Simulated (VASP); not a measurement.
# A VASP study of FeP (r2SCAN): structure first, properties next, part 2 of 7

Wanted: the relaxed cell of FeP and its properties. The start is a cell from a database of measured crystal structures.

VASP 6.6.1; r2SCAN, spin-polarised from a ferromagnetic start; plane waves and PAW (Fe, P).

Still holding for the runs below: The magnetic state follows from one typed start and may not be the lowest. Experiment finds antiferromagnetic order in this phase (a transition is listed at 120 K, arxiv:2003.10968), so this ferromagnetic run describes another state. The k-mesh is coarse for a metal.

So far, moment of the cell, from the last line of the log (μB): step 2 (full relaxation (r2SCAN)) 1.94.

## (3) Second relaxation

A relaxation keeps the plane waves of the cell it began with, so it is repeated from the new cell, on a basis made for it.

INCAR

```
SYSTEM = FeP
PREC = Accurate
ENCUT = 400
EDIFF = 1E-06
NELM = 100
ISMEAR = 0
SIGMA = 0.05
LREAL = .FALSE.
ALGO = Normal
METAGGA = R2SCAN
LASPH = .TRUE.
NBANDS = 45
ISPIN = 2
MAGMOM = 3 3 3 3 0 0 0 0
LMAXMIX = 4
LORBIT = 11
LWAVE = .FALSE.
LCHARG = .FALSE.
KPAR = 4
IBRION = 2
NSW = 60
ISIF = 3
EDIFFG = -0.01
```

POSCAR

```
FeP
1.0
    5.1333193509      0.0000000000      0.0000000000
    0.0000000000      3.0389749313      0.0000000000
    0.0000000000      0.0000000000      5.7100372204
Fe P
4 4
Direct
    0.0011990440      0.7500000000      0.2014574604
    0.9988009560      0.2500000000      0.7985425396
    0.4988009560      0.2500000000      0.7014574604
    0.5011990440      0.7500000000      0.2985425396
    0.8096038199      0.7500000000      0.5674199186
    0.1903961801      0.2500000000      0.4325800814
    0.6903961801      0.2500000000      0.0674199186
    0.3096038199      0.7500000000      0.9325800814
```

KPOINTS

```
Automatic mesh
0
Gamma
4 6 4
0 0 0
```

The projector-augmented-wave data sets are Fe and P (PBE family, release 64).

Started as:

```console
$ mpirun -np 4 vasp_std
```

What it wrote:

```text
[banner, memory and clock lines left out]
running    4 mpi-ranks, on    1 nodes
 distrk:  each k-point on    1 cores,    4 groups
 distr:  one band on    1 cores,    1 groups

 POSCAR found type information on POSCAR FeP
 POSCAR found :  2 types and       8 ions
 [... a notice as in an earlier step ...]

 LDA part: xc-table for (None), standard interpolation
 POSCAR, INCAR and KPOINTS ok, starting setup
 FFT: planning ... GRIDC
 FFT: planning ... GRID_SOFT
 FFT: planning ... GRID
 WAVECAR not read
 entering main loop
       N       E                     dE             d eps       ncg     rms          rms(c)
DAV:   1     0.346882896199E+03    0.34688E+03   -0.18243E+04  6480   0.111E+03
DAV:   2    -0.691704918843E+02   -0.41605E+03   -0.38615E+03  6540   0.302E+02
DAV:   3    -0.105984811033E+03   -0.36814E+02   -0.34275E+02  7423   0.104E+02
DAV:   4    -0.107564883977E+03   -0.15801E+01   -0.15600E+01  8380   0.210E+01
DAV:   5    -0.107614560641E+03   -0.49677E-01   -0.49625E-01  8255   0.341E+00    0.387E+01
DAV:   6    -0.106390944407E+03    0.12236E+01   -0.72924E+01  8415   0.117E+02    0.327E+01
DAV:   7    -0.956135044150E+02    0.10777E+02   -0.30862E+01  7580   0.856E+01    0.130E+01
DAV:   8    -0.965741587258E+02   -0.96065E+00   -0.35972E+00  8241   0.842E+00    0.630E+00
DAV:   9    -0.965947176225E+02   -0.20559E-01   -0.33049E-01  8764   0.693E+00    0.267E+00
DAV:  10    -0.966524213557E+02   -0.57704E-01   -0.11382E-01 10084   0.305E+00    0.174E+00
DAV:  11    -0.966790688359E+02   -0.26647E-01   -0.37213E-02  9742   0.223E+00    0.690E-01
DAV:  12    -0.966836152484E+02   -0.45464E-02   -0.11129E-02  8823   0.959E-01    0.362E-01
DAV:  13    -0.966849662020E+02   -0.13510E-02   -0.16907E-03  8798   0.307E-01    0.179E-01
DAV:  14    -0.966851851497E+02   -0.21895E-03   -0.30782E-04  7683   0.155E-01    0.766E-02
DAV:  15    -0.966852441104E+02   -0.58961E-04   -0.93112E-05  9049   0.706E-02    0.301E-02
DAV:  16    -0.966852505114E+02   -0.64010E-05   -0.21670E-05  8783   0.399E-02    0.973E-03
DAV:  17    -0.966852529097E+02   -0.23983E-05   -0.54224E-06  6817   0.161E-02    0.549E-03
DAV:  18    -0.966852532241E+02   -0.31441E-06   -0.74404E-07  3750   0.814E-03
   1 F= -.96685253E+02 E0= -.96684577E+02  d E =-.966853E+02  mag=     1.9406
 curvature:   0.00 expect dE= 0.000E+00 dE for cont linesearch  0.000E+00
 trial: gam= 0.00000 g(F)=  0.800E-05 g(S)=  0.137E-04 ort = 0.000E+00 (trialstep = 0.100E+01)
 search vector abs. value=  0.217E-04
 reached required accuracy - stopping structural energy minimisation
```

It took 78 s on 4 MPI ranks of Intel Xeon 6975P-C (Granite Rapids), shared host; peak memory 1.1 GiB; 4.6 min of CPU time.

From OUTCAR (step 3):

```text
  LATTYP: Found a simple orthorhombic cell.
 ALAT       =     3.0389749313
 B/A-ratio  =     1.6891614663
 C/A-ratio  =     1.8789352823

 Found     36 irreducible k-points:

   ENCUT  =  400.0 eV  29.40 Ry    5.42 a.u.   8.37  4.96  9.31*2*pi/ulx,y,z

   NELECT =      52.0000    total number of electrons

 E-fermi :   9.7723

 spin component 1
 k-point     1 :       0.0000    0.0000    0.0000
  band No.  band energies     occupation
    ...
     23       8.6761      1.00000
     24       8.7292      1.00000
     25       8.7592      1.00000
     26       9.0763      1.00000
     27       9.0924      1.00000
     28       9.9295      0.00000
     29      11.1643      0.00000
     30      11.4279      0.00000
     31      12.9528      0.00000
     32      13.0850      0.00000
    ...

 k-point     2 :       0.2500    0.0000    0.0000
  band No.  band energies     occupation
    ...
     22       8.3791      1.00000
     23       8.4900      1.00000
     24       8.7792      1.00000
     25       9.0096      1.00000
     26       9.0480      1.00000
     27       9.9138      0.00003
     28      10.0415      0.00000
     29      11.7118      0.00000
     30      11.8975      0.00000
     31      11.9624      0.00000
    ...

 k-point     3 :       0.5000    0.0000    0.0000
  band No.  band energies     occupation
    ...
     22       8.1088      1.00000
     23       8.7683      1.00000
     24       8.7683      1.00000
     25       8.8982      1.00000
     26       8.8982      1.00000
     27      10.5524      0.00000
     28      10.5524      0.00000
     29      11.4717      0.00000
     30      11.4717      0.00000
     31      12.5786      0.00000
    ...

 k-point     4 :       0.0000    0.1667    0.0000
  band No.  band energies     occupation
    ...
     23       8.5893      1.00000
     24       8.7691      1.00000
     25       8.8972      1.00000
     26       8.9102      1.00000
     27       9.0681      1.00000
     28      10.0523      0.00000
     29      11.0705      0.00000
     30      11.6143      0.00000
     31      11.6420      0.00000
     32      11.8546      0.00000
    ...

  Total       -0.0349675     -0.0142069     -0.0290826      0.0000000      0.0000000      0.0000000
  in kB       -0.6289415     -0.2555327     -0.5230939      0.0000000      0.0000000      0.0000000
  external PRESSURE =      -0.4691894 kB  Pullay stress =       0.0000000 kB

  energy-cutoff  :      400.00
  volume of cell :       89.08
      direct lattice vectors                 reciprocal lattice vectors
     5.133319351  0.000000000  0.000000000     0.194805725  0.000000000  0.000000000
     0.000000000  3.038974931  0.000000000     0.000000000  0.329058325  0.000000000
     0.000000000  0.000000000  5.710037220     0.000000000  0.000000000  0.175130207

 POSITION                                       TOTAL-FORCE (eV/Angst)
 -----------------------------------------------------------------------------------
      0.00616      2.27923      1.15033         0.003617     -0.000000     -0.004139
      5.12716      0.75974      4.55971        -0.003617     -0.000000      0.004139
      2.56050      0.75974      4.00535        -0.003617      0.000000     -0.004139
      2.57281      2.27923      1.70469         0.003617     -0.000000      0.004139
      4.15595      2.27923      3.23999         0.003281      0.000000      0.000695
      0.97736      0.75974      2.47005        -0.003281      0.000000     -0.000695
      3.54402      0.75974      0.38497        -0.003281      0.000000      0.000695
      1.58930      2.27923      5.32507         0.003281      0.000000     -0.000695
 -----------------------------------------------------------------------------------
    total drift:                                0.000000     -0.000000     -0.000000

  FREE ENERGIE OF THE ION-ELECTRON SYSTEM (eV)
  ---------------------------------------------------
  free  energy   TOTEN  =       -96.6852532241 eV

  energy  without entropy=      -96.6838998094  energy(sigma->0) =      -96.68457652

 total charge
# of ion       s       p       d       tot
------------------------------------------
    1        0.455   0.703   6.602   7.760
    2        0.455   0.703   6.602   7.760
    3        0.455   0.703   6.602   7.760
    4        0.455   0.703   6.602   7.760
    5        1.009   1.463   0.000   2.473
    6        1.009   1.463   0.000   2.473
    7        1.009   1.463   0.000   2.473
    8        1.009   1.463   0.000   2.473
--------------------------------------------------
tot          5.857   8.664  26.410  40.931

 magnetization (x)
# of ion       s       p       d       tot
------------------------------------------
    1        0.006  -0.001   0.540   0.545
    2        0.006  -0.001   0.540   0.545
    3        0.006  -0.001   0.540   0.545
    4        0.006  -0.001   0.540   0.545
    5       -0.003  -0.020   0.000  -0.023
    6       -0.003  -0.020   0.000  -0.023
    7       -0.003  -0.020   0.000  -0.023
    8       -0.003  -0.020   0.000  -0.023
--------------------------------------------------
tot          0.014  -0.086   2.159   2.086

[... 6 parts as in an earlier step ...]

[... 10 further parts left out ...]
```

Little changed from the start: no atom moved by 0.005 Å and no cell edge by 0.1 %.

This step gave:

| Property | Result |
| --- | --- |
| free energy (TOTEN) | -96.6853 eV |
| energy at zero smearing | -96.6846 eV |
| pressure | -0.04692 GPa |
| SCF cycles over all ionic steps | 18 |

It ends with a largest force of 0.005 eV/Å and a pressure of -0.05 GPa. The volume moved by under 0.01 %: the run met its threshold at the first step.

## (4) Single point with fields (r2SCAN)

A single point on the relaxed cell gives a clean self-consistent state, with density, ELF and potential written out.

Changes to INCAR since step 3:

```diff
@@ -17,7 +17,5 @@
 LWAVE = .FALSE.
-LCHARG = .FALSE.
-KPAR = 4
-IBRION = 2
-NSW = 60
-ISIF = 3
-EDIFFG = -0.01
+LCHARG = .TRUE.
+ISIF = 2
+LELF = .TRUE.
+LVHAR = .TRUE.
```

POSCAR is that of step 3.

KPOINTS is that of step 3.

Started as:

```console
$ mpirun -np 4 vasp_std
```

What it wrote:

```text
[banner, memory and clock lines left out]
running    4 mpi-ranks, on    1 nodes
 distrk:  each k-point on    4 cores,    1 groups
 distr:  one band on    1 cores,    4 groups

 POSCAR found type information on POSCAR FeP
 POSCAR found :  2 types and       8 ions
 [... a notice as in an earlier step ...]

 LDA part: xc-table for (None), standard interpolation
|                                                                             |
|           W    W    AA    RRRRR   N    N  II  N    N   GGGG   !!!           |
|           W    W   A  A   R    R  NN   N  II  NN   N  G    G  !!!           |
|           W    W  A    A  R    R  N N  N  II  N N  N  G       !!!           |
|           W WW W  AAAAAA  RRRRR   N  N N  II  N  N N  G  GGG   !            |
|           WW  WW  A    A  R   R   N   NN  II  N   NN  G    G                |
|           W    W  A    A  R    R  N    N  II  N    N   GGGG   !!!           |
|                                                                             |
|     The number of bands has been changed from the values supplied in        |
|     The orbitals not found in the WAVECAR file will be initialized with     |
|     random numbers, which is usually adequate. For correlated               |
|     calculations, however, you should redo the groundstate calculation.     |
|     I found NBANDS = 45. Now, NBANDS = 48.                                  |
|                                                                             |

 POSCAR, INCAR and KPOINTS ok, starting setup
 FFT: planning ... GRIDC
 FFT: planning ... GRID_SOFT
 FFT: planning ... GRID
 WAVECAR not read
 entering main loop
       N       E                     dE             d eps       ncg     rms          rms(c)
DAV:   1     0.344131802564E+03    0.34413E+03   -0.17952E+04  6912   0.104E+03
DAV:   2    -0.689462189705E+02   -0.41308E+03   -0.37975E+03  7048   0.287E+02
DAV:   3    -0.106154963406E+03   -0.37209E+02   -0.34542E+02  7944   0.987E+01
DAV:   4    -0.107572205535E+03   -0.14172E+01   -0.14022E+01  8640   0.193E+01
DAV:   5    -0.107615045472E+03   -0.42840E-01   -0.42812E-01  8592   0.300E+00    0.387E+01
DAV:   6    -0.106427902915E+03    0.11871E+01   -0.61761E+01  8824   0.110E+02    0.327E+01
DAV:   7    -0.956765445432E+02    0.10751E+02   -0.27599E+01  8184   0.803E+01    0.129E+01
DAV:   8    -0.965585388941E+02   -0.88199E+00   -0.28026E+00  8904   0.743E+00    0.621E+00
DAV:   9    -0.965951113818E+02   -0.36572E-01   -0.26876E-01  9336   0.615E+00    0.265E+00
DAV:  10    -0.966540739111E+02   -0.58963E-01   -0.10842E-01 10744   0.287E+00    0.169E+00
DAV:  11    -0.966793899820E+02   -0.25316E-01   -0.32586E-02 10512   0.201E+00    0.653E-01
DAV:  12    -0.966838078682E+02   -0.44179E-02   -0.99940E-03  9504   0.833E-01    0.333E-01
DAV:  13    -0.966850200496E+02   -0.12122E-02   -0.15404E-03  9232   0.278E-01    0.176E-01
DAV:  14    -0.966851944279E+02   -0.17438E-03   -0.26115E-04  8512   0.136E-01    0.714E-02
DAV:  15    -0.966852456270E+02   -0.51199E-04   -0.82282E-05  9800   0.649E-02    0.268E-02
DAV:  16    -0.966852511715E+02   -0.55445E-05   -0.17712E-05  9472   0.342E-02    0.876E-03
DAV:  17    -0.966852530726E+02   -0.19010E-05   -0.41177E-06  7416   0.138E-02    0.491E-03
DAV:  18    -0.966852532830E+02   -0.21046E-06   -0.59028E-07  4344   0.704E-03
   1 F= -.96685253E+02 E0= -.96684577E+02  d E =-.135353E-02  mag=     1.9406
```

It took 86 s on 4 MPI ranks; peak memory 0.66 GiB.

From OUTCAR (step 4):

```text
 Found     36 irreducible k-points:

   k-points           NKPTS =     36   k-points in BZ     NKDIM =     36   number of bands    NBANDS=     48

   NELECT =      52.0000    total number of electrons

 E-fermi :   9.7723

 spin component 1
 k-point     1 :       0.0000    0.0000    0.0000
  band No.  band energies     occupation
    ...
     23       8.6761      1.00000
     24       8.7291      1.00000
     25       8.7592      1.00000
     26       9.0763      1.00000
     27       9.0924      1.00000
     28       9.9295      0.00000
     29      11.1643      0.00000
     30      11.4279      0.00000
     31      12.9528      0.00000
     32      13.0850      0.00000
    ...

 k-point     2 :       0.2500    0.0000    0.0000
  band No.  band energies     occupation
    ...
     22       8.3791      1.00000
     23       8.4899      1.00000
     24       8.7792      1.00000
     25       9.0096      1.00000
     26       9.0480      1.00000
     27       9.9138      0.00003
     28      10.0414      0.00000
     29      11.7118      0.00000
     30      11.8974      0.00000
     31      11.9624      0.00000
    ...

 k-point     4 :       0.0000    0.1667    0.0000
  band No.  band energies     occupation
    ...
     23       8.5893      1.00000
     24       8.7691      1.00000
     25       8.8972      1.00000
     26       8.9102      1.00000
     27       9.0682      1.00000
     28      10.0523      0.00000
     29      11.0705      0.00000
     30      11.6143      0.00000
     31      11.6420      0.00000
     32      11.8546      0.00000
    ...

 k-point     5 :       0.2500    0.1667    0.0000
  band No.  band energies     occupation
    ...
     23       8.4351      1.00000
     24       8.7627      1.00000
     25       9.0287      1.00000
     26       9.1224      1.00000
     27       9.3911      1.00000
     28      10.1670      0.00000
     29      11.1030      0.00000
     30      11.8423      0.00000
     31      12.0700      0.00000
     32      12.2703      0.00000
    ...

  Total       -0.0353673     -0.0146535     -0.0296960     -0.0000000      0.0000000      0.0000000
  in kB       -0.6361331     -0.2635651     -0.5341273     -0.0000000      0.0000000      0.0000000
  external PRESSURE =      -0.4779418 kB  Pullay stress =       0.0000000 kB

 POSITION                                       TOTAL-FORCE (eV/Angst)
 -----------------------------------------------------------------------------------
      0.00616      2.27923      1.15033         0.003631      0.000000     -0.004121
      5.12716      0.75974      4.55971        -0.003631     -0.000000      0.004121
      2.56050      0.75974      4.00535        -0.003631      0.000000     -0.004121
      2.57281      2.27923      1.70469         0.003631     -0.000000      0.004121
      4.15595      2.27923      3.23999         0.003281     -0.000000      0.000692
      0.97736      0.75974      2.47005        -0.003281     -0.000000     -0.000692
      3.54402      0.75974      0.38497        -0.003281     -0.000000      0.000692
      1.58930      2.27923      5.32507         0.003281     -0.000000     -0.000692
 -----------------------------------------------------------------------------------
    total drift:                                0.000000     -0.000000     -0.000000

  FREE ENERGIE OF THE ION-ELECTRON SYSTEM (eV)
  ---------------------------------------------------
  free  energy   TOTEN  =       -96.6852532830 eV

  energy  without entropy=      -96.6838997498  energy(sigma->0) =      -96.68457652

[... 16 parts as in an earlier step ...]

[... 3 further parts left out ...]
```

With spin, VASP writes an ELF for each channel.

Numbers from this step:

```yaml
scf_cycles: 18
bands: 48
pressure: -0.04779 GPa
```

Valence electrons inside each PAW sphere by angular momentum. Sphere charges, by row:

```
atom  s (e)  p (e)  d (e)  tot (e)
 Fe1  0.455  0.703  6.602     7.76
 Fe2  0.455  0.703  6.602     7.76
 Fe3  0.455  0.703  6.602     7.76
 Fe4  0.455  0.703  6.602     7.76
  P5  1.009  1.463      0    2.473
  P6  1.009  1.463      0    2.473
  P7  1.009  1.463      0    2.473
  P8  1.009  1.463      0    2.473
```

Spin density in the ac plane at fractional y = 0.250, with atoms of Fe and P within 0.2 Å of it.

Ten even steps from '_' (-0.02 e/Å³) to '@' (0.72 e/Å³), each cell a mean:
```
..__________________________
++--______________________::
@@==..______::::________::**
##::______::**##::______::**
::________::**@@==..______::
____________::==--__________
______________..____________
____________________________
____________________________
____________________________
____________________________
____________________________
____________________________
____________________________
____________________________
```
Columns run along a (5.1 Å), rows up along c (5.7 Å). Atoms in or near the plane, at fractional coordinates: Fe at (0.00, 0.80), Fe at (0.50, 0.70), P at (0.19, 0.43), P at (0.69, 0.07).

Electrostatic potential energy in the ac plane at fractional y = 0.250, with atoms of Fe and P within 0.2 Å of it. With pseudopotentials it is smooth inside the atoms' cores, unlike the true potential.

Values in eV, 15 rows by 14 columns, each cell a mean:
```
-11  -6  -1   0   0   0   0  -4 -17 -36 -34 -15  -7 -10
-23 -17  -8  -1   0  -1  -4  -6  -6  -6  -5  -6 -14 -21
-30 -23 -12  -2  -2  -9 -16 -18 -13  -5  -2  -6 -18 -28
-28 -21 -11  -2  -5 -16 -26 -28 -22 -11  -2  -5 -16 -25
-17 -13  -5  -2  -6 -18 -27 -30 -23 -12  -2  -2  -8 -16
 -6  -6  -6  -5  -6 -13 -21 -22 -17  -7  -1   0  -2  -4
 -5 -19 -38 -36 -16  -8 -10 -10  -6  -1   0   0   0  -1
-11 -52 -77 -75 -44  -9  -2  -1   1   2   2   1   1  -1
-13 -61 -81 -81 -53 -10   0   2   2   2   2   2   1  -1
 -7 -35 -63 -61 -31  -6   0   1   2   2   2   2   2   0
 -1  -7 -16 -16  -7  -1   1   1   0  -1  -1   0   1   1
  1   0  -1  -1   0   1   1  -1  -7 -16 -16  -7  -1   1
  1   2   2   2   2   2   0  -7 -35 -64 -62 -31  -6   0
  2   2   2   2   2   1  -1 -14 -62 -81 -81 -54 -10   0
  0   1   2   2   1   1  -1 -11 -52 -79 -77 -45  -9  -2
```
Columns run along a (5.1 Å; values clipped at the 3rd and 97th percentile), rows up along c (5.7 Å). Atoms in or near the plane, at fractional coordinates: Fe at (0.00, 0.80), Fe at (0.50, 0.70), P at (0.19, 0.43), P at (0.69, 0.07).

ELF of up spins in the ac plane at fractional y = 0.250, with atoms of Fe and P within 0.2 Å of it. It is the smooth field of the valence electrons, not physical close to the nuclei.

Ten even steps from '_' (0.00) to '@' (0.79), each cell a mean:
```
::::::::::::--##@@@@@@@@++::
__..::----::::==**%%%%**::__
____..----::::..::--==--____
____..--::..______..--::..__
..::--==--..______..----::::
==**%%%%**::____..::----::--
##@@@@@@@@**::::::::::::::--
####++**@@%%==::::::......--
##**----%%%%++::....______--
##%%##**####==::::....__..--
**%%%%##**==::--==++==::::::
--==++==::::::**%%%%##**==::
::::....__..--##%%##**####==
::....______--##**----%%%%++
::::::......--**##++**@@%%++
```
Columns run along a (5.1 Å), rows up along c (5.7 Å). Atoms in or near the plane, at fractional coordinates: Fe at (0.00, 0.80), Fe at (0.50, 0.70), P at (0.19, 0.43), P at (0.69, 0.07).

In this run the pressure is -0.05 GPa, small enough to go on; single stress components reach 0.06 GPa.

(Continued in part 3 of 7.)

[Lines on the potential files, build, host, timing and source positions are cut from VASP's logs without a mark.]

[Logs are printed without paths, hosts, clocks, repeated set-up lines and the standing remarks that a program may print on its own settings, such as how far it seeks lower states.]

[Hosts, paths, dates, database ids (printed as entryN), source tags and the programs' standing remarks are cut or masked in the printed files.]

[A measured line is paired with the nearest computed mode of its activity, which favours agreement.]

[In band tables of VASP the shares of atoms and orbitals are scaled to a sum of 1 inside the atoms' spheres.]
